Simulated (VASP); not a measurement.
# HgTe (P1) in VASP: a series of runs, part 2 of 2

VASP 6.6.1. Earlier steps stand in the parts before.

### Step 3. Single point, PBEsol

INCAR

```
PREC = Accurate
ENCUT = 520
EDIFF = 1E-7
ISMEAR = 0
SIGMA = 0.02
LREAL = False
LASPH = True
NELM = 60
ALGO = Normal
ISIF = 2
LWAVE = False
LCHARG = False
GGA = PS
NBANDS = 36
LUSENCCL = False
```

KPOINTS

```
Automatic mesh
0
Gamma
  6 6 4
```

POSCAR

```
HgTe
1.0
    4.6424429264      0.0059962511     -0.0007900577
   -2.3160285574      3.9718876761     -0.0128835687
   -0.0017688822     -0.0343290411     10.3483959056
Hg Te
3 3
Direct
    0.2920638526      0.2804832855     -0.0052256170
   -0.0067127915      0.6882725867      0.6532619996
    0.7269363640     -0.0221242107      0.3383654017
    0.4869528383      0.4755015998      0.4779970441
   -0.0017552248      0.5183156589      0.1756623985
    0.4991542618     -0.0173562254      0.8372897504
```

Potentials or basis: VASP PAW PBE potentials, release 64 (Hg, Te).

Run with:

```sh
> cat potpaw_PBE.64/Hg/POTCAR potpaw_PBE.64/Te/POTCAR > POTCAR
> mpirun -np 1 vasp_std > vasp.out
```

OUTCAR:

```text
PREC = Accurate
   ENCUT = 520
   EDIFF = 1E-7
   ISMEAR = 0
   LREAL = False
   LASPH = True
   NELM = 60
   ISIF = 2
   GGA = PS

 ion  position               nearest neighbor table
   1  0.292  0.280  0.995-   6 2.60   5 2.84   6 3.31   5 3.44   5 3.59   6 3.60
   2  0.993  0.688  0.653-   4 2.73   6 2.78   4 3.43   6 3.46   4 3.66   6 3.72
   3  0.727  0.978  0.338-   4 2.47   5 2.74   4 3.33   5 3.39   5 3.39   4 3.41
   4  0.487  0.476  0.478-   3 2.47   2 2.73   3 3.33   3 3.41   2 3.43   2 3.66
   5  0.998  0.518  0.176-   3 2.74   1 2.84   3 3.39   3 3.39   1 3.44   1 3.59
[... 1149 lines left out ...]
  -------------------------------------------------------------------------------------
  Total       -0.9310779      2.5821593      0.4805772     -0.6079243     -2.6680777     -0.8299325
  in kB       -7.8119222     21.6648108      4.0321344     -5.1006009    -22.3856831     -6.9632925
  external PRESSURE =       5.9616743 kB  Pullay stress =       0.0000000 kB

 VOLUME and BASIS-vectors are now :
 -----------------------------------------------------------------------------
  energy-cutoff  :      520.00
  volume of cell :      190.96
      direct lattice vectors                 reciprocal lattice vectors
     4.642442926  0.005996251 -0.000790058     0.215241799  0.125510093  0.000453150
    -2.316028557  3.971887676 -0.012883569    -0.000324806  0.251582767  0.000834527
    -0.001768882 -0.034329041 10.348395906     0.000016028  0.000322798  0.096634408

 POSITION                                       TOTAL-FORCE (eV/Angst)
 -----------------------------------------------------------------------------------
      0.70452      1.08165     10.29047        -0.867708      0.683750      0.885945
      3.01606      2.71727      6.75056         0.208602     -0.027812      0.334234
      1.10937      3.87676      3.48837        -0.244261      2.013233     -1.640147
      1.15853      1.87515      4.93999         0.030520     -1.727807      1.743101
      3.43355      2.05865      1.81036         0.470671     -0.500002     -0.454405
      0.03998      3.87720      8.65155         0.402176     -0.441362     -0.868729
 -----------------------------------------------------------------------------------
    total drift:                               -0.000006      0.000060      0.000250

  FREE ENERGIE OF THE ION-ELECTRON SYSTEM (eV)
  ---------------------------------------------------
  free  energy   TOTEN  =       -12.3623539134 eV

  energy  without entropy=      -12.3623539134  energy(sigma->0) =      -12.36235391
```

OSZICAR:

```text
N       E                     dE             d eps       ncg     rms          rms(c)
DAV:   1     0.351762976204E+03    0.35176E+03   -0.23684E+04  5472   0.131E+03
DAV:   2     0.771823221025E+01   -0.34404E+03   -0.33144E+03  5844   0.301E+02
DAV:   3    -0.129153731299E+02   -0.20634E+02   -0.20450E+02  6528   0.715E+01
DAV:   4    -0.132173458208E+02   -0.30197E+00   -0.30150E+00  6556   0.757E+00
DAV:   5    -0.132208616427E+02   -0.35158E-02   -0.35157E-02  6100   0.890E-01    0.131E+01
DAV:   6    -0.124008037485E+02    0.82006E+00   -0.21325E+00  5880   0.123E+01    0.104E+01
DAV:   7    -0.123722498524E+02    0.28554E-01   -0.61300E-01  5872   0.337E+00    0.335E+00
DAV:   8    -0.123630549231E+02    0.91949E-02   -0.70992E-02  5812   0.209E+00    0.105E+00
DAV:   9    -0.123625484894E+02    0.50643E-03   -0.77856E-03  6000   0.705E-01    0.261E-01
DAV:  10    -0.123623417895E+02    0.20670E-03   -0.92140E-04  5824   0.254E-01    0.742E-02
DAV:  11    -0.123623604006E+02   -0.18611E-04   -0.32972E-04  5884   0.117E-01    0.685E-02
DAV:  12    -0.123623542349E+02    0.61657E-05   -0.30405E-05  5844   0.410E-02    0.420E-02
DAV:  13    -0.123623541257E+02    0.10916E-06   -0.65660E-06  5904   0.118E-02    0.143E-02
DAV:  14    -0.123623538513E+02    0.27440E-06   -0.17032E-06  5964   0.908E-03    0.914E-03
DAV:  15    -0.123623539134E+02   -0.62145E-07   -0.11547E-07  3220   0.238E-03
   1 F= -.12362354E+02 E0= -.12362354E+02  d E =-.342715E-16
```

stdout:

```text
Offloading initialized ...    1 GPUs detected
 POSCAR found type information on POSCAR HgTe
 POSCAR found :  2 types and       6 ions
 scaLAPACK will be used selectively (only on CPU)
 -----------------------------------------------------------------------------
|                                                                             |
|                                                                             |
|     You enforced a specific xc type in the INCAR file but a different       |
|     I HOPE YOU KNOW WHAT YOU ARE DOING!                                     |
|                                                                             |
 -----------------------------------------------------------------------------

 LDA part: xc-table for (Slater+PW92), standard interpolation
 POSCAR, INCAR and KPOINTS ok, starting setup
 FFT: planning ... GRIDC
 FFT: planning ... GRID_SOFT
 FFT: planning ... GRID
 WAVECAR not read
 entering main loop
```

Wall time 2.9 min (1 × NVIDIA H100 80GB with 1 thread of AMD EPYC 7R13 (Zen 3), shared host); peak memory 1.6 GiB.

What came out:

```
Free energy            : -12.3624 eV
Pressure               : 0.6 GPa
Largest force          : 2.608 eV/Å
Band gap on the k mesh : 0.32 eV (least direct gap 0.94 eV)
```

Forces in eV/Å, atoms in the order of the input:
```
Hg  -0.868  0.684  0.886
Hg   0.209 -0.028  0.334
Hg  -0.244  2.013 -1.640
Te   0.031 -1.728  1.743
Te   0.471 -0.500 -0.454
Te   0.402 -0.441 -0.869
```

Stress tensor (GPa, compression positive):
```
-0.78 -0.51 -0.70
-0.51  2.17 -2.24
-0.70 -2.24  0.40
```

Levels at points of the mesh, in eV from the valence-band top:
| k point | band 23 | band 24 | band 25 | band 26 | band 27 | band 28 | band 29 | band 30 | band 31 | band 32 |
| --- | --- | --- | --- | --- | --- | --- | --- | --- | --- | --- |
| (0.00, 0.00, 0.00) | -1.37 | -1.17 | -0.31 | -0.17 | -0.10 | 0.84 | 2.01 | 2.37 | 2.90 | 3.31 |
| (0.50, 0.00, 0.00) | -2.36 | -2.01 | -1.22 | -0.98 | -0.81 | 0.32 | 1.56 | 1.81 | 2.73 | 4.33 |
| (0.00, 0.50, 0.00) | -2.49 | -2.25 | -1.43 | -1.09 | -0.70 | 0.71 | 1.51 | 1.72 | 2.67 | 4.04 |
| (0.50, 0.50, 0.00) | -2.46 | -2.08 | -1.32 | -1.08 | -0.80 | 0.59 | 1.53 | 1.89 | 2.75 | 4.06 |
| (0.00, 0.00, 0.50) | -1.21 | -1.09 | -0.34 | -0.19 | 0.00 | 1.53 | 1.58 | 2.10 | 2.71 | 3.59 |
| (0.50, 0.00, 0.50) | -2.30 | -2.16 | -1.85 | -1.07 | -0.61 | 1.20 | 1.33 | 2.28 | 2.52 | 3.72 |
| (0.00, 0.50, 0.50) | -2.44 | -2.20 | -1.96 | -0.90 | -0.80 | 0.86 | 1.65 | 2.19 | 3.05 | 3.38 |
| (0.50, 0.50, 0.50) | -2.38 | -2.23 | -1.87 | -1.00 | -0.68 | 1.07 | 1.59 | 2.03 | 2.95 | 3.57 |

Caveat: the PAW data sets were made with another functional, which shifts forces and pressure a little; spin-orbit coupling is left out, which moves the levels of the heavy elements.
